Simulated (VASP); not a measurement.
## CoPdO2: cell size against the level of theory

How close do the usual functionals, with and without dispersion, come to the cell of CoPdO2? The levels: LDA, PBEsol, PBE, r2SCAN, PBE + D3(BJ), r2SCAN + rVV10, revPBE + D3(BJ) and PBE + D4. The start is a computed cell from the Materials Project.

Method: LDA, DFT+U (Co d 4 eV), spin-polarised from a ferromagnetic start (one magnetic atom a cell); plane waves and PAW (Co, Pd, O), in the first sound run; inputs show where later runs differ, in VASP 6.6.1.

**Measured values to reproduce.**

“Crystal-chemical origins of the ultrahigh conductivity of metallic delafossites” (2024, pmc:10869826) reports for PdCoO2, 3R delafossite, by powder X-ray diffraction (ground crystals grown by metathesis/flux): lattice constant a (a, hexagonal axes, average over 26 flux crystal batches) 2.83088 ± 0.00078 Å [Average over 26 flux batches, less pure than CVT crystals; uncertainty is the standard …]; lattice constant c (c, hexagonal axes, average over 26 flux crystal batches) 17.7495 ± 0.0047 Å [Average over 26 flux batches, less pure than CVT crystals; uncertainty is the standard …].

This is a report of a sequence of runs, with most program output left out.

## (1) Set-up

The structure is trigonal, space group R-3m (No. 166). The conventional cell has a = 2.863 Å, b = 2.863 Å, c = 17.873 Å, α = 90.00°, β = 90.00°, γ = 120.00°. Nearest to Co lie 6 O at 1.92 Å. Nearest to Pd lie 2 O at 2.01 Å. O has 3 Co at 1.92 Å and 1 Pd at 2.01 Å nearest. Farther neighbours and most contacts between anions are not listed.

Coordinates:

```cif
data_structure
_symmetry_space_group_name_H-M 'P 1'
_symmetry_Int_Tables_number 1
_cell_length_a 6.1829
_cell_length_b 6.1829
_cell_length_c 6.1829
_cell_angle_alpha 26.778
_cell_angle_beta 26.778
_cell_angle_gamma 26.778
_cell_volume 42.30
loop_
_atom_site_label
_atom_site_type_symbol
_atom_site_fract_x
_atom_site_fract_y
_atom_site_fract_z
_atom_site_occupancy
Co1 Co 0.50000 0.50000 0.50000 1
Pd2 Pd 0.00000 0.00000 0.00000 1
O3 O 0.88752 0.88752 0.88752 1
O4 O 0.11248 0.11248 0.11248 1
```

## (2) Magnetic order: ferromagnetic

The properties of a magnet depend on its order, so a few collinear patterns are compared first on the cell as listed, beginning with all moments parallel. LDA, the lowest rung, knows the local density alone. A Hubbard U penalises fractional filling of the localised shell, which semilocal functionals favour.

File INCAR:

```
SYSTEM = CoPdO2
PREC = Accurate
ENCUT = 520
EDIFF = 1E-06
NELM = 100
ISMEAR = -1
SIGMA = 0.05
LREAL = .FALSE.
ALGO = Normal
GGA = CA
NBANDS = 25
ISPIN = 2
MAGMOM = 2 0 0 0
LDAU = .TRUE.
LDAUTYPE = 2
LDAUL = 2 -1 -1
LDAUU = 4 0 0
LDAUJ = 0 0 0
LDAUPRINT = 1
LASPH = .TRUE.
LMAXMIX = 4
LORBIT = 11
LWAVE = .FALSE.
LCHARG = .FALSE.
KPAR = 8
ISIF = 2
```

File POSCAR:

```
CoPdO2
1.0
    1.4316899074      0.8265865534      5.9577715763
   -1.4316899074      0.8265865534      5.9577715763
    0.0000000000     -1.6531731068      5.9577715763
Co Pd O
1 1 2
Direct
    0.5000000000      0.5000000000      0.5000000000
    0.0000000000      0.0000000000      0.0000000000
    0.8875240000      0.8875240000      0.8875240000
    0.1124760000      0.1124760000      0.1124760000
```

File KPOINTS:

```
Automatic mesh
0
Gamma
9 9 9
0 0 0
```

PAW data sets: Co, Pd and O (PBE family, release 64).

Run with:

```
$ mpirun -np 8 vasp_std
```

Wall time 1.9 min (8 MPI ranks of Intel Xeon Platinum 8488C (Sapphire Rapids), shared host); peak memory 3.2 GiB; 15 min of CPU time.

The PAW data sets were made with PBE, though LDA sets exist; this is a small mismatch. At this level the cell is under a tension of 4.4 GPa, so at these settings it is away from equilibrium.

Numbers from this step:

| Property | Result |
| --- | --- |
| SCF cycles | 20 |
| electrons | 31 |
| bands | 25 |
| irreducible k-points | 85 |
| symmetry operations | 12 |
| free energy (TOTEN) | -26.67 eV |
| energy at zero smearing | -26.67 eV |
| Fermi energy | 7.102 eV |
| pressure | -4.373 GPa |
| moment of the cell, from the last line of the log | 1.991 μB |
| metallic | yes |

Spin moment in the PAW sphere by atom:

```tsv
atom	spin moment in the PAW sphere (μB)
Co1	2.06
Pd2	-0.02
O3	-0.03
O4	-0.03
```

Force by atom:

```tsv
atom	x (eV/Å)	y (eV/Å)	z (eV/Å)	size
Co1	0.000	0.000	0.000	0.000
Pd2	0.000	0.000	0.000	0.000
O3	0.000	0.000	0.953	0.953
O4	0.000	0.000	-0.953	0.953
```

The run ends ferromagnetic with a largest moment of 2.06 μB, and the mesh shows no gap.

## (3) Magnetic order: antiferromagnetic, q = (0, 0, 1/2)

This step: LDA, DFT+U (Co d 4 eV), spin-polarised from an antiferromagnetic start; plane waves and PAW (Co, Pd, O) (VASP 6.6.1).

System of this step: CoPdO2. The structure is trigonal, space group R-3m (No. 166). Conventional cell: a = 2.863 Å, b = 2.863 Å, c = 17.873 Å, α = 90.00°, β = 90.00°, γ = 120.00°. Nearest to Co lie 6 O at 1.92 Å. Nearest to Pd lie 2 O at 2.01 Å. Nearest to O lie 3 Co at 1.92 Å and 1 Pd at 2.01 Å. Farther neighbours and most contacts between anions are not listed.

Next, a pattern with opposite moments, which needs a doubled cell; q is given in the reciprocal vectors of the primitive cell.

Changes to INCAR since step 2:

```diff
@@ -10,5 +10,5 @@
 GGA = CA
-NBANDS = 25
+NBANDS = 43
 ISPIN = 2
-MAGMOM = 2 0 0 0
+MAGMOM = 2 -2 0 0 0 0 0 0
 LDAU = .TRUE.
```

File POSCAR:

```
CoPdO2
1.0
    1.4316899074      0.8265865534      5.9577715763
   -1.4316899074      0.8265865534      5.9577715763
    0.0000000000     -3.3063462136     11.9155431526
Co Pd O
2 2 4
Direct
    0.5000000000      0.5000000000      0.2500000000
    0.5000000000      0.5000000000      0.7500000000
    0.0000000000      0.0000000000      0.0000000000
    0.0000000000      0.0000000000      0.5000000000
    0.8875240000      0.8875240000      0.4437620000
    0.8875240000      0.8875240000      0.9437620000
    0.1124760000      0.1124760000      0.0562380000
    0.1124760000      0.1124760000      0.5562380000
```

File KPOINTS:

```
Automatic mesh
0
Gamma
9 9 5
0 0 0
```

Run with:

```
$ mpirun -np 8 vasp_std
```

It took 17 min on 8 MPI ranks; peak memory 7.1 GiB.

The run was stopped at its time limit, by a STOPCAR file.

At the end rms(c) stands at 1e-02, with no steady fall over the second half of the cycles shown.

More ranks or a longer limit would be the way on.

## (4) Magnetic order: antiferromagnetic, q = (1/2, 1/2, 1/2)

INCAR is that of step 3.

File POSCAR:

```
CoPdO2
1.0
    2.8633798148      1.6531731068     11.9155431526
    0.0000000000      1.6531731068     11.9155431526
    1.4316899074     -0.8265865534     11.9155431526
Co Pd O
2 2 4
Direct
    0.7500000000      0.5000000000      0.5000000000
    0.2500000000      0.5000000000      0.5000000000
    0.0000000000      0.0000000000      0.0000000000
    0.5000000000      0.0000000000      0.0000000000
    0.5562380000      0.8875240000      0.8875240000
    0.0562380000      0.8875240000      0.8875240000
    0.9437620000      0.1124760000      0.1124760000
    0.4437620000      0.1124760000      0.1124760000
```

File KPOINTS:

```
Automatic mesh
0
Gamma
9 9 9
0 0 0
```

Run with:

```
$ mpirun -np 8 vasp_std
```

Wall time 17 min (8 MPI ranks).

The run was stopped at its time limit, by a STOPCAR file.

More ranks or a longer limit would be the way on.

## (5) Magnetic order: antiferromagnetic, q = (1/2, 1/2, 0)

INCAR is that of step 4.

File POSCAR:

```
CoPdO2
1.0
    2.8633798148      1.6531731068     11.9155431526
    0.0000000000      1.6531731068     11.9155431526
    0.0000000000     -1.6531731068      5.9577715763
Co Pd O
2 2 4
Direct
    0.0000000000      0.5000000000      0.5000000000
    0.5000000000      0.5000000000      0.5000000000
    0.0000000000      0.0000000000      0.0000000000
    0.5000000000      0.0000000000      0.0000000000
    0.0000000000      0.8875240000      0.8875240000
    0.5000000000      0.8875240000      0.8875240000
    0.0000000000      0.1124760000      0.1124760000
    0.5000000000      0.1124760000      0.1124760000
```

KPOINTS is that of step 4.

Run with:

```
$ mpirun -np 8 vasp_std
```

The job ended after 17 min (8 MPI ranks).

The run was stopped at its time limit, by a STOPCAR file.

More ranks or a longer limit would be the way on.

## (6) Relaxation with LDA

This step: LDA, spin-polarised from a ferromagnetic start (one magnetic atom a cell); plane waves and PAW (Co, Pd, O) (VASP 6.6.1).

System of this step: CoPdO2. Symmetry: R-3m, No. 166, trigonal system. Conventional cell: a = 2.863 Å, b = 2.863 Å, c = 17.873 Å, α = 90.00°, β = 90.00°, γ = 120.00°. Co has 6 O at 1.92 Å nearest. Pd has 2 O at 2.01 Å nearest. O has 3 Co at 1.92 Å and 1 Pd at 2.01 Å nearest. Farther neighbours and most contacts between anions are not listed.

The start need not lie at this functional's minimum. ISIF = 3 frees volume, shape and positions, and EDIFFG sets the threshold on forces and stress at which the search stops.

File INCAR:

```
SYSTEM = CoPdO2
PREC = Accurate
ENCUT = 560
EDIFF = 1E-06
NELM = 100
ISMEAR = -1
SIGMA = 0.05
LREAL = .FALSE.
ALGO = Normal
GGA = CA
NBANDS = 25
ISPIN = 2
MAGMOM = 2 0 0 0
LASPH = .TRUE.
LMAXMIX = 4
LORBIT = 11
LWAVE = .FALSE.
LCHARG = .FALSE.
KPAR = 8
IBRION = 2
NSW = 60
ISIF = 3
EDIFFG = -0.01
```

File POSCAR:

```
CoPdO2
1.0
    1.4316899074      0.8265865534      5.9577715763
   -1.4316899074      0.8265865534      5.9577715763
    0.0000000000     -1.6531731068      5.9577715763
Co Pd O
1 1 2
Direct
    0.5000000000      0.5000000000      0.5000000000
    0.0000000000      0.0000000000      0.0000000000
    0.8875240000      0.8875240000      0.8875240000
    0.1124760000      0.1124760000      0.1124760000
```

File KPOINTS:

```
Automatic mesh
0
Gamma
11 11 11
0 0 0
```

Run with:

```
$ mpirun -np 8 vasp_std
```

Run time: 15 min. Hardware: 8 MPI ranks; peak memory 4.3 GiB; 1.9 h of CPU time.

The moments of the start collapse, so the state is non-magnetic; other starts or orders were not tried. Oxides and halides of Co are often magnetic insulators, and a metal at this level, without U or exact exchange, may be an artefact. The run keeps the 12 symmetry operations of its start, so it cannot find a distortion of lower symmetry.

The steps of the relaxation:

```tsv
step	energy less that of the first step (eV)	largest force (eV/Å)	pressure (GPa)	volume (Å³)
1	0.0000	0.2871	-17.12	42.30
2	0.1619	0.6677	32.50	35.75
3	-0.1768	0.0679	-0.60	39.36
4	-0.1769	0.0762	-0.27	39.30
5	-0.1769	0.0845	0.14	39.24
6	-0.1794	0.0911	0.34	39.14
7	-0.1795	0.0919	0.36	39.11
8	-0.1796	0.0579	-0.51	39.22
9	-0.1798	0.0095	-0.16	39.17
10	-0.1798	0.0117	-0.08	39.17
11	-0.1799	0.0009	0.05	39.14
```

```tsv
conventional cell, symmetrised	before	after	change
a (Å)	2.863	2.786	-2.7 %
b (Å)	2.863	2.786	-2.7 %
c (Å)	17.873	17.469	-2.3 %
volume (Å³/atom)	10.58	9.79	-7.5 %
```

The relaxed structure:

```xyz
4
Lattice="1.3930 0.8043 5.8231 -1.3930 0.8043 5.8231 0.0000 -1.6085 5.8231" Properties=species:S:1:pos:R:3 pbc="T T T"
Co    0.0000    0.0000    8.7346
Pd    0.0000    0.0000    0.0000
O     0.0000    0.0000   15.5061
O     0.0000    0.0000    1.9632
```

This step gave:

- irreducible k-points: 146
- free energy (TOTEN): -30.01 eV
- energy at zero smearing: -30.01 eV
- Fermi energy: 8.172 eV
- pressure: 0.04569 GPa
- SCF cycles over all ionic steps: 89

The spin moment in the PAW sphere vanishes on all atoms.

It ends with a largest force of 0.001 eV/Å and a pressure of 0.05 GPa. The conventional cell has a = 2.786 and c = 17.469 Å.

## (7) Relaxation with PBEsol

This step: PBEsol, spin-polarised from a ferromagnetic start (one magnetic atom a cell); plane waves and PAW (Co, Pd, O) (VASP 6.6.1).

PBEsol restores the gradient expansion of exchange and is tuned for the cells of solids.

Changes to INCAR since step 6:

```diff
@@ -9,3 +9,3 @@
 ALGO = Normal
-GGA = CA
+GGA = PS
 NBANDS = 25
```

POSCAR is that of step 6.

KPOINTS is that of step 6.

Run with:

```
$ mpirun -np 8 vasp_std
```

Run time: 13 min. Hardware: 8 MPI ranks; peak memory 5.2 GiB.

The PAW data sets were made with PBE, which is usual practice but a small mismatch for other functionals.

Relaxation path:

```tsv
step	energy less that of the first step (eV)	largest force (eV/Å)	pressure (GPa)	volume (Å³)
1	0.0000	0.1949	-10.78	42.30
2	0.0377	0.3952	16.16	38.09
3	-0.0721	0.0500	-0.26	40.33
4	-0.0721	0.0561	-0.02	40.29
5	-0.0731	0.0489	0.05	40.23
6	-0.0732	0.0450	0.06	40.21
7	-0.0733	0.0244	-0.03	40.22
8	-0.0733	0.0016	0.02	40.22
```

```tsv
conventional cell, symmetrised	before	after	change
a (Å)	2.863	2.813	-1.8 %
b (Å)	2.863	2.813	-1.8 %
c (Å)	17.873	17.611	-1.5 %
volume (Å³/atom)	10.58	10.05	-4.9 %
```

The relaxed structure:

```cif
data_structure
_symmetry_space_group_name_H-M 'P 1'
_symmetry_Int_Tables_number 1
_cell_length_a 6.0909
_cell_length_b 6.0909
_cell_length_c 6.0909
_cell_angle_alpha 26.698
_cell_angle_beta 26.698
_cell_angle_gamma 26.698
_cell_volume 40.22
loop_
_atom_site_label
_atom_site_type_symbol
_atom_site_fract_x
_atom_site_fract_y
_atom_site_fract_z
_atom_site_occupancy
Co1 Co 0.50000 0.50000 0.50000 1
Pd2 Pd 0.00000 0.00000 0.00000 1
O3 O 0.88756 0.88756 0.88756 1
O4 O 0.11244 0.11244 0.11244 1
```

This step gave:

| Item | Value |
| --- | --- |
| free energy (TOTEN) | -27.78 eV |
| energy at zero smearing | -27.78 eV |
| Fermi energy | 7.949 eV |
| pressure | 0.02126 GPa |
| SCF cycles over all ionic steps | 68 |

It ends at 10.05 Å³/atom, -4.9 % from the start, with 0.02 GPa left. The conventional cell has a = 2.813 and c = 17.611 Å.

## (8) Relaxation with PBE

This step: PBE, spin-polarised from a ferromagnetic start (one magnetic atom a cell); plane waves and PAW (Co, Pd, O) (VASP 6.6.1).

PBE, the usual starting point, adds the gradient of the density.

Changes to INCAR since step 7:

```diff
@@ -9,3 +9,3 @@
 ALGO = Normal
-GGA = PS
+GGA = PE
 NBANDS = 25
```

POSCAR is that of step 7.

KPOINTS is that of step 7.

Run with:

```
$ mpirun -np 8 vasp_std
```

The job ended after 12 min (8 MPI ranks; peak memory 5.2 GiB).

The steps of the relaxation:

```tsv
step	energy less that of the first step (eV)	largest force (eV/Å)	pressure (GPa)	volume (Å³)
1	0.0000	0.0961	-1.12	42.30
2	-0.0001	0.0472	1.32	41.85
3	-0.0011	0.0215	0.09	42.07
4	-0.0011	0.0229	0.28	42.07
5	-0.0008	0.0601	-0.54	42.19
6	-0.0011	0.0308	-0.05	42.09
7	-0.0011	0.0272	0.01	42.08
8	-0.0011	0.0252	0.05	42.08
9	-0.0012	0.0038	0.00	42.10
```

```tsv
conventional cell, symmetrised	before	after	change
a (Å)	2.863	2.860	-0.1 %
b (Å)	2.863	2.860	-0.1 %
c (Å)	17.873	17.833	-0.2 %
volume (Å³/atom)	10.58	10.52	-0.5 %
```

The relaxed structure:

```cif
data_structure
_symmetry_space_group_name_H-M 'P 1'
_symmetry_Int_Tables_number 1
_cell_length_a 6.1693
_cell_length_b 6.1693
_cell_length_c 6.1693
_cell_angle_alpha 26.803
_cell_angle_beta 26.803
_cell_angle_gamma 26.803
_cell_volume 42.10
loop_
_atom_site_label
_atom_site_type_symbol
_atom_site_fract_x
_atom_site_fract_y
_atom_site_fract_z
_atom_site_occupancy
Co1 Co 0.50000 0.50000 0.50000 1
Pd2 Pd 0.00000 0.00000 0.00000 1
O3 O 0.88734 0.88734 0.88734 1
O4 O 0.11266 0.11266 0.11266 1
```

It ends at 10.52 Å³/atom, -0.5 % from the start, with 0.00 GPa left. The conventional cell has a = 2.860 and c = 17.833 Å.

## (9) Relaxation with r2SCAN

This step: r2SCAN, spin-polarised from a ferromagnetic start (one magnetic atom a cell); plane waves and PAW (Co, Pd, O) (VASP 6.6.1).

r2SCAN adds the kinetic-energy density, costs more than a GGA and is run with LASPH.

Changes to INCAR since step 8:

```diff
@@ -9,3 +9,4 @@
 ALGO = Normal
-GGA = PE
+METAGGA = R2SCAN
+LASPH = .TRUE.
 NBANDS = 25
@@ -13,3 +14,2 @@
 MAGMOM = 2 0 0 0
-LASPH = .TRUE.
 LMAXMIX = 4
```

POSCAR is that of step 8.

KPOINTS is that of step 8.

Run with:

```
$ mpirun -np 8 vasp_std
```

The job ended after 41 min (8 MPI ranks; peak memory 5.5 GiB; 5.4 h of CPU time).

Step by step:

```tsv
step	energy less that of the first step (eV)	largest force (eV/Å)	pressure (GPa)	volume (Å³)
1	0.0000	0.1447	-6.84	42.30
2	0.0167	0.3402	9.69	39.60
3	-0.0273	0.0536	-0.14	41.08
4	-0.0273	0.0576	0.03	41.05
5	-0.0283	0.0460	0.03	41.00
6	-0.0284	0.0427	0.11	40.99
7	-0.0284	0.0195	-0.23	41.02
8	-0.0284	0.0038	0.05	41.01
```

```tsv
conventional cell, symmetrised	before	after	change
a (Å)	2.863	2.828	-1.2 %
b (Å)	2.863	2.828	-1.2 %
c (Å)	17.873	17.758	-0.6 %
volume (Å³/atom)	10.58	10.25	-3.1 %
```

The relaxed structure:

```xyz
4
Lattice="1.4142 0.8165 5.9192 -1.4142 0.8165 5.9192 0.0000 -1.6330 5.9192" Properties=species:S:1:pos:R:3 pbc="T T T"
Co    0.0000    0.0000    8.8789
Pd    0.0000    0.0000    0.0000
O     0.0000    0.0000   15.7614
O     0.0000    0.0000    1.9963
```

It ends at 10.25 Å³/atom, -3.1 % from the start, with 0.05 GPa left. The conventional cell has a = 2.828 and c = 17.758 Å.

## (10) Relaxation with PBE + D3(BJ)

This step: PBE with D3(BJ), spin-polarised from a ferromagnetic start (one magnetic atom a cell); plane waves and PAW (Co, Pd, O) (VASP 6.6.1).

A dispersion term adds the long-range attraction that semilocal functionals lack. D3 with Becke-Johnson damping keeps a finite attraction at short range.

Changes to INCAR since step 9:

```diff
@@ -9,4 +9,4 @@
 ALGO = Normal
-METAGGA = R2SCAN
-LASPH = .TRUE.
+GGA = PE
+IVDW = 12
 NBANDS = 25
@@ -14,2 +14,3 @@
 MAGMOM = 2 0 0 0
+LASPH = .TRUE.
 LMAXMIX = 4
```

POSCAR is that of step 9.

KPOINTS is that of step 9.

Run with:

```
$ mpirun -np 8 vasp_std
```

Elapsed: 14 min, on 8 MPI ranks; peak memory 5.3 GiB.

It ends at 10.29 Å³/atom, -2.7 % from the start, with -0.02 GPa left. The conventional cell has a = 2.833 and c = 17.764 Å. Against plain PBE, the dispersion term moves a by -0.9 % and c by -0.4 %.

[end of part 1 of 2]

[Lines on the potential files, build, host, timing and source positions are cut from VASP's logs without a mark.]

[Logs are printed without paths, hosts, clocks, repeated set-up lines and the standing remarks that a program may print on its own settings, such as how far it seeks lower states.]

[Hosts, paths, dates, database ids (printed as entryN), source tags and the programs' standing remarks are cut or masked in the printed files.]

[A measured line is paired with the nearest computed mode of its activity, which favours agreement.]

[In band tables of VASP the shares of atoms and orbitals are scaled to a sum of 1 inside the atoms' spheres.]
